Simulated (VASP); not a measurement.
# TlNi2S2: the relaxed cell at several levels of theory

Which functional gives which lattice for TlNi2S2? The starting structure is a measured crystal structure from the Crystallography Open Database. The first relaxation on each setting starts from this cell expanded by 3 % in volume.

Calculated with VASP 6.6.1; Kohn-Sham DFT with plane waves and PAW; PBEsol, LDA, PBE, PBEsol + D3(BJ), r2SCAN, r2SCAN + rVV10, vdW-DF-cx and BLYP.

### Step 1. The starting structure

It takes space group I4/mmm (No. 139, tetragonal). Conventional cell: a = 3.792 Å, b = 3.792 Å, c = 12.770 Å, α = 90.00°, β = 90.00°, γ = 90.00°. Nearest to Tl lie 8 S at 3.22 Å. Nearest to Ni lie 4 S at 2.36 Å. Nearest to S lie 4 Ni at 2.36 Å and 4 Tl at 3.22 Å. Farther neighbours and most contacts between anions are not listed.

Coordinates:

```xyz
5
Lattice="0.0000 -3.7920 0.0000 -3.7920 0.0000 0.0000 1.8960 -1.8960 -6.3850" Properties=species:S:1:pos:R:3 pbc="T T T"
Tl    0.0000    0.0000    0.0000
Ni    0.0000   -1.8960   -3.1925
Ni   -1.8960   -3.7920   -3.1925
S     0.0000   -3.7920   -4.5972
S    -1.8960   -1.8960   -1.7878
```

### Step 2. Relaxation with PBEsol

PBEsol restores the gradient expansion of exchange and is tuned for the cells of solids. This run starts from the cell of an earlier relaxation, which isn't shown; the restart sets up the plane waves anew.

File INCAR:

```
SYSTEM = TlNi2S2
PREC = Accurate
ENCUT = 450
EDIFF = 1E-06
NELM = 100
ISMEAR = 1
SIGMA = 0.15
LREAL = .FALSE.
ALGO = Normal
GGA = PS
NBANDS = 31
ISPIN = 2
MAGMOM = 0 1 -1 0 0
LASPH = .TRUE.
LMAXMIX = 4
LORBIT = 11
LWAVE = .FALSE.
LCHARG = .FALSE.
KPAR = 8
IBRION = 2
NSW = 50
ISIF = 3
EDIFFG = -0.006
```

File POSCAR:

```
TlNi2S2
1.0
    0.0000000000     -3.7228743269      0.0000000000
   -3.7228743269      0.0000000000      0.0000000000
    1.8614371635     -1.8614371635     -6.2421966338
Tl Ni S
1 2 2
Direct
    0.0000000000      0.0000000000      0.0000000000
    0.2500000000      0.2500000000      0.5000000000
    0.7500000000      0.7500000000      0.5000000000
    0.6534188903      0.3465811097      0.6931622194
    0.3465811097      0.6534188903      0.3068377806
```

File KPOINTS:

```
Automatic mesh
0
Gamma
8 8 8
0 0 0
```

PAW data sets: Tl_d, Ni and S (PBE family, release 64).

Run with:

```console
$ mpirun -np 8 vasp_std
```

The log of the run:

```text
[banner, memory and clock lines left out]
running    8 mpi-ranks, on    1 nodes
 distrk:  each k-point on    1 cores,    8 groups
 distr:  one band on    1 cores,    1 groups

 POSCAR found type information on POSCAR TlNiS
 POSCAR found :  3 types and       5 ions
|                                                                             |
|           W    W    AA    RRRRR   N    N  II  N    N   GGGG   !!!           |
|           W    W   A  A   R    R  NN   N  II  NN   N  G    G  !!!           |
|           W    W  A    A  R    R  N N  N  II  N N  N  G       !!!           |
|           W WW W  AAAAAA  RRRRR   N  N N  II  N  N N  G  GGG   !            |
|           WW  WW  A    A  R   R   N   NN  II  N   NN  G    G                |
|           W    W  A    A  R    R  N    N  II  N    N   GGGG   !!!           |
|                                                                             |
|     For optimal performance we recommend to set                             |
|       NCORE = 2 up to number-of-cores-per-socket                            |
|     NCORE specifies how many cores store one orbital (NPAR=cpu/NCORE).      |
|     This setting can greatly improve the performance of VASP for DFT.       |
|     The default, NCORE=1 might be grossly inefficient on modern             |
|     multi-core architectures or massively parallel machines. Do your        |
|     Unfortunately you need to use the default for GW and RPA                |
|     calculations (for HF NCORE is supported but not extensively tested      |
|     yet).                                                                   |
|                                                                             |

|                                                                             |
|               ----> ADVICE to this user running VASP <----                  |
|                                                                             |
|     You enforced a specific xc type in the INCAR file but a different       |
|     [... a line on the potential file left out ...]
|     I HOPE YOU KNOW WHAT YOU ARE DOING!                                     |
|                                                                             |

 LDA part: xc-table for (Slater+PW92), standard interpolation
 POSCAR, INCAR and KPOINTS ok, starting setup
 FFT: planning ... GRIDC
 FFT: planning ... GRID_SOFT
 FFT: planning ... GRID
 WAVECAR not read
 entering main loop
       N       E                     dE             d eps       ncg     rms          rms(c)
DAV:   1     0.314106697522E+03    0.31411E+03   -0.18728E+04  7316   0.139E+03
DAV:   2    -0.950726932249E+00   -0.31506E+03   -0.29902E+03  7575   0.335E+02
DAV:   3    -0.268806243341E+02   -0.25930E+02   -0.25212E+02  8681   0.106E+02
DAV:   4    -0.277782304682E+02   -0.89761E+00   -0.89365E+00  8411   0.193E+01
DAV:   5    -0.278107493744E+02   -0.32519E-01   -0.32504E-01  9295   0.387E+00    0.210E+01
DAV:   6    -0.312417270075E+02   -0.34310E+01   -0.46236E+01  8852   0.946E+01    0.255E+01
DAV:   7    -0.255215856269E+02    0.57201E+01   -0.16468E+01  8502   0.756E+01    0.748E+00
DAV:   8    -0.256365832158E+02   -0.11500E+00   -0.28011E+00 10895   0.168E+01    0.375E+00
DAV:   9    -0.255409915228E+02    0.95592E-01   -0.43121E-01  9448   0.820E+00    0.103E+00
DAV:  10    -0.255394652118E+02    0.15263E-02   -0.29288E-02 10655   0.125E+00    0.670E-01
DAV:  11    -0.255392920800E+02    0.17313E-03   -0.37024E-03 10480   0.528E-01    0.367E-01
DAV:  12    -0.255389625030E+02    0.32958E-03   -0.16864E-03 10297   0.608E-01    0.858E-02
DAV:  13    -0.255390028442E+02   -0.40341E-04   -0.35297E-04  8403   0.127E-01    0.484E-02
DAV:  14    -0.255390061295E+02   -0.32853E-05   -0.13405E-05 10697   0.321E-02    0.280E-02
DAV:  15    -0.255390044844E+02    0.16451E-05   -0.66830E-06  8538   0.355E-02    0.998E-03
DAV:  16    -0.255390046793E+02   -0.19482E-06   -0.16872E-06  5205   0.144E-02
   1 F= -.25539005E+02 E0= -.25538447E+02  d E =-.255390E+02  mag=    -0.0000
 curvature:   0.00 expect dE= 0.000E+00 dE for cont linesearch  0.000E+00
 trial: gam= 0.00000 g(F)=  0.188E-05 g(S)=  0.526E-06 ort = 0.000E+00 (trialstep = 0.100E+01)
 search vector abs. value=  0.241E-05
 reached required accuracy - stopping structural energy minimisation
```

Wall time 22 s (8 MPI ranks of Intel Xeon 6975P-C (Granite Rapids), shared host); peak memory 3 GiB; 2.8 min of CPU time.

The logs omit lines about the potential files and the build; timing stands in the text.

Parts of OUTCAR (step 2):

```text
ion  position               nearest neighbor table
   1  0.000  0.000  0.000-   4 3.26   5 3.26   5 3.26   4 3.26   4 3.26   5 3.26   5 3.26   4 3.26

  LATTYP: Found a body centered tetragonal cell.
 ALAT       =     3.7228743269
 C/A-ratio  =     3.3534286069

 Subroutine GETGRP returns: Found 16 space group operations
 (whereof 16 operations were pure point group operations)

The static configuration has the point symmetry D_4h.

 Found     59 irreducible k-points:

   k-points           NKPTS =     59   k-points in BZ     NKDIM =     59   number of bands    NBANDS=     31

   dimension x,y,z NGX =    28 NGY =   28 NGZ =   48
   dimension x,y,z NGXF=    56 NGYF=   56 NGZF=   96

   ENCUT  =  450.0 eV  33.07 Ry    5.75 a.u.   6.44  6.44 11.72*2*pi/ulx,y,z

   NELECT =      45.0000    total number of electrons

 k-points in reciprocal lattice and weights: Automatic mesh
   0.00000000  0.00000000  0.00000000       0.002
   0.12500000  0.00000000 -0.00000000       0.016
   0.25000000  0.00000000 -0.00000000       0.016
   0.37500000  0.00000000 -0.00000000       0.016
   0.50000000  0.00000000 -0.00000000       0.008
   0.12500000  0.12500000  0.00000000       0.008
   0.25000000  0.12500000 -0.00000000       0.031
   0.37500000  0.12500000 -0.00000000       0.031
   0.50000000  0.12500000 -0.00000000       0.031
[...]
-0.12500000  0.12500000  0.37500000       0.008
   0.00000000  0.00000000  0.50000000       0.002

 average (electrostatic) potential at core
       1 -81.9548       2 -84.1270       3 -84.1270       4 -85.3815       5 -85.3815

 E-fermi :   7.2056

 spin component 1
 k-point     1 :       0.0000    0.0000    0.0000
  band No.  band energies     occupation
    ...
     17       5.7630      1.00000
     18       5.8344      1.00000
     19       6.1417      1.00000
     20       6.1417      1.00000
     21       6.5635      1.00000
     22       7.8545     -0.00000
     23       7.8545     -0.00000
     24       7.9128     -0.00000
     25       9.1968     -0.00000
     26      11.5628      0.00000
    ...

 k-point     2 :       0.1250    0.0000   -0.0000
  band No.  band energies     occupation
    ...
     17       5.6633      1.00000
     18       5.7443      1.00000
     19       5.8784      1.00000
     20       5.9876      1.00000
     21       6.6992      1.00001
     22       7.7678     -0.00000
     23       7.8823     -0.00000
     24       7.9073     -0.00000
     25       9.4905     -0.00000
     26      11.2154      0.00000
    ...

 k-point     3 :       0.2500    0.0000   -0.0000
  band No.  band energies     occupation
    ...
     17       5.4460      1.00000
     18       5.5009      1.00000
     19       5.5879      1.00000
     20       5.6790      1.00000
     21       6.9465      1.01738
     22       7.5946     -0.00075
     23       7.7520     -0.00000
     24       7.9056     -0.00000
     25       9.7009     -0.00000
     26      10.0902     -0.00000
    ...

 k-point     4 :       0.3750    0.0000   -0.0000
  band No.  band energies     occupation
    ...
     17       5.2003      1.00000
     18       5.2922      1.00000
     19       5.3056      1.00000
     20       5.4521      1.00000
     21       7.1017      0.95716
     22       7.2372      0.32564
     23       7.7066     -0.00001
     24       7.8030     -0.00000
     25       9.1269     -0.00000
     26      10.5370      0.00000
    ...

 k-point     5 :       0.5000    0.0000   -0.0000
  band No.  band energies     occupation
    ...
     17       4.8723      1.00000
     18       5.0589      1.00000
     19       5.2242      1.00000
     20       5.4608      1.00000
     21       6.8429      1.00166
     22       7.5404     -0.00352
     23       7.5582     -0.00219
     24       7.7390     -0.00000
     25       8.8733     -0.00000
     26      11.2528      0.00000
    ...

 k-point     6 :       0.1250    0.1250    0.0000
  band No.  band energies     occupation
    ...
     17       5.5914      1.00000
     18       5.6734      1.00000
     19       5.7225      1.00000
     20       5.8098      1.00000
     21       6.7133      1.00002
     22       7.3472     -0.01836
     23       7.8402     -0.00000
     24       8.1213     -0.00000
     25       9.9595     -0.00000
     26      11.2599      0.00000
    ...

  Total       -0.0022791     -0.0022791     -0.0066466      0.0000000     -0.0000000      0.0000000
  in kB       -0.0422066     -0.0422066     -0.1230886      0.0000000     -0.0000000      0.0000000
  external PRESSURE =      -0.0691673 kB  Pullay stress =       0.0000000 kB

  energy-cutoff  :      450.00
  volume of cell :       86.52
      direct lattice vectors                 reciprocal lattice vectors
     0.000000000 -3.722874327  0.000000000     0.000000000 -0.268609658  0.080100008
    -3.722874327  0.000000000  0.000000000    -0.268609658  0.000000000 -0.080100008
     1.861437163 -1.861437163 -6.242196634     0.000000000  0.000000000 -0.160200016

 POSITION                                       TOTAL-FORCE (eV/Angst)
 -----------------------------------------------------------------------------------
      0.00000      0.00000      0.00000        -0.000000     -0.000000      0.000000
      0.00000     -1.86144     -3.12110         0.000000      0.000000     -0.000000
     -1.86144     -3.72287     -3.12110         0.000000     -0.000000      0.000000
      0.00000     -3.72287     -4.32685        -0.000000      0.000000      0.004417
     -1.86144     -1.86144     -1.91534         0.000000     -0.000000     -0.004417
 -----------------------------------------------------------------------------------
    total drift:                               -0.000000     -0.000000     -0.000000

  FREE ENERGIE OF THE ION-ELECTRON SYSTEM (eV)
  ---------------------------------------------------
  free  energy   TOTEN  =       -25.5390046793 eV

  energy  without entropy=      -25.5373326064  energy(sigma->0) =      -25.53844732

 reached required accuracy - stopping structural energy minimisation

 total charge
# of ion       s       p       d       tot
------------------------------------------
    1        1.262   0.206   9.667  11.135
    2        0.448   0.556   8.473   9.477
    3        0.448   0.556   8.473   9.477
    4        1.335   2.300   0.000   3.635
    5        1.335   2.300   0.000   3.635
--------------------------------------------------
tot          4.827   5.920  26.613  37.361

 magnetization (x)
# of ion       s       p       d       tot
------------------------------------------
    1        0.000   0.000   0.000   0.000
    2        0.000   0.000   0.000   0.000
    3       -0.000  -0.000  -0.000  -0.000
    4        0.000   0.000   0.000   0.000
    5        0.000   0.000   0.000   0.000
--------------------------------------------------
tot          0.000   0.000   0.000   0.000

[... 1 further part left out ...]
```

CONTCAR:

```
TlNi2S2
   1.00000000000000
     0.0000000000000000   -3.7228743269000000    0.0000000000000000
    -3.7228743269000000    0.0000000000000000    0.0000000000000000
     1.8614371635000000   -1.8614371635000000   -6.2421966337999999
  Tl              Ni              S
     1     2     2
Direct
     0.0000000000000000    0.0000000000000000    0.0000000000000000
     0.2500000000000000    0.2500000000000000    0.5000000000000000
     0.7500000000000000    0.7500000000000000    0.5000000000000000
     0.6534188903000029    0.3465811096999971    0.6931622194000013
     0.3465811096999971    0.6534188903000029    0.3068377805999987
```

The moments of the start collapse, so the state is non-magnetic; other starts or orders were not tried. The PAW data sets were made with PBE, which is usual practice but a small mismatch for other functionals. The run keeps the 16 symmetry operations of its start, so it cannot find a distortion of lower symmetry.

With PBEsol the relaxed cell holds 17.303 Å³ an atom, -5.77 % against the measured cell, with a = 3.723 Å and c = 12.484 Å.

### Step 3. Relaxation with LDA

LDA, the lowest rung, knows the local density alone. This run starts from the cell of an earlier relaxation, which isn't shown; the restart sets up the plane waves anew.

Changes to INCAR since step 2:

```diff
@@ -9,3 +9,3 @@
 ALGO = Normal
-GGA = PS
+GGA = CA
 NBANDS = 31
```

File POSCAR:

```
TlNi2S2
1.0
    0.0000000000     -3.6749678986      0.0000000000
   -3.6749678986      0.0000000000      0.0000000000
    1.8374839494     -1.8374839494     -6.1784641435
Tl Ni S
1 2 2
Direct
    0.0000000000      0.0000000000      0.0000000000
    0.2500000000      0.2500000000      0.5000000000
    0.7500000000      0.7500000000      0.5000000000
    0.6526303929      0.3473696071      0.6947392143
    0.3473696071      0.6526303929      0.3052607857
```

KPOINTS is that of step 2.

Potentials, in the order of the species: Tl_d, Ni and S (LDA family, release 64).

Run with:

```console
$ mpirun -np 8 vasp_std
```

The log of the run:

```text
[banner, memory and clock lines left out]
running    8 mpi-ranks, on    1 nodes
[...]
[... a notice as in an earlier step ...]

 LDA part: xc-table for (Slater(with rela. corr.)+CA(PZ))
 , standard interpolation
 POSCAR, INCAR and KPOINTS ok, starting setup
[...]
entering main loop
       N       E                     dE             d eps       ncg     rms          rms(c)
DAV:   1     0.319128423488E+03    0.31913E+03   -0.18860E+04  7316   0.141E+03
DAV:   2    -0.190265051835E+01   -0.32103E+03   -0.30480E+03  7498   0.342E+02
DAV:   3    -0.285062763339E+02   -0.26604E+02   -0.25866E+02  8661   0.108E+02
DAV:   4    -0.294603931444E+02   -0.95412E+00   -0.94976E+00  8465   0.198E+01
[...]
DAV:  14    -0.274222801761E+02    0.16262E-05   -0.42192E-06  8189   0.286E-02    0.194E-02
DAV:  15    -0.274222791421E+02    0.10340E-05   -0.22739E-06  6254   0.185E-02    0.616E-03
DAV:  16    -0.274222791739E+02   -0.31776E-07   -0.76565E-07  5177   0.716E-03
   1 F= -.27422279E+02 E0= -.27421562E+02  d E =-.274223E+02  mag=    -0.0000
[...]
reached required accuracy - stopping structural energy minimisation
```

Run time: 25 s. Hardware: 8 MPI ranks; peak memory 2.6 GiB; 3.3 min of CPU time.

From OUTCAR (step 3):

```text
  Total       -0.0262832     -0.0262832     -0.0054013      0.0000000     -0.0000000      0.0000000
  in kB       -0.5046629     -0.5046629     -0.1037098      0.0000000     -0.0000000      0.0000000
  external PRESSURE =      -0.3710119 kB  Pullay stress =       0.0000000 kB

 POSITION                                       TOTAL-FORCE (eV/Angst)
 -----------------------------------------------------------------------------------
      0.00000      0.00000      0.00000         0.000000     -0.000000      0.000000
      0.00000     -1.83748     -3.08923        -0.000000      0.000000      0.000000
     -1.83748     -3.67497     -3.08923        -0.000000      0.000000     -0.000000
      0.00000     -3.67497     -4.29242         0.000000     -0.000000     -0.005499
     -1.83748     -1.83748     -1.88604        -0.000000      0.000000      0.005499
 -----------------------------------------------------------------------------------
    total drift:                                0.000000     -0.000000     -0.000000

  FREE ENERGIE OF THE ION-ELECTRON SYSTEM (eV)
  ---------------------------------------------------
  free  energy   TOTEN  =       -27.4222791739 eV

  energy  without entropy=      -27.4201281922  energy(sigma->0) =      -27.42156218

[... 3 parts as in an earlier step ...]

[... 2 further parts left out ...]
[key lines of the parts left out:]
E-fermi :   7.5329
```

With LDA the relaxed cell holds 16.689 Å³ an atom, -9.12 % against the measured cell, with a = 3.675 Å and c = 12.357 Å. That is -3.55 % from PBEsol.

(Part 1 of 3 ends here.)

[Lines on the potential files, build, host, timing and source positions are cut from VASP's logs without a mark.]

[Logs are printed without paths, hosts, clocks, repeated set-up lines and the standing remarks that a program may print on its own settings, such as how far it seeks lower states.]

[Hosts, paths, dates, database ids (printed as entryN), source tags and the programs' standing remarks are cut or masked in the printed files.]
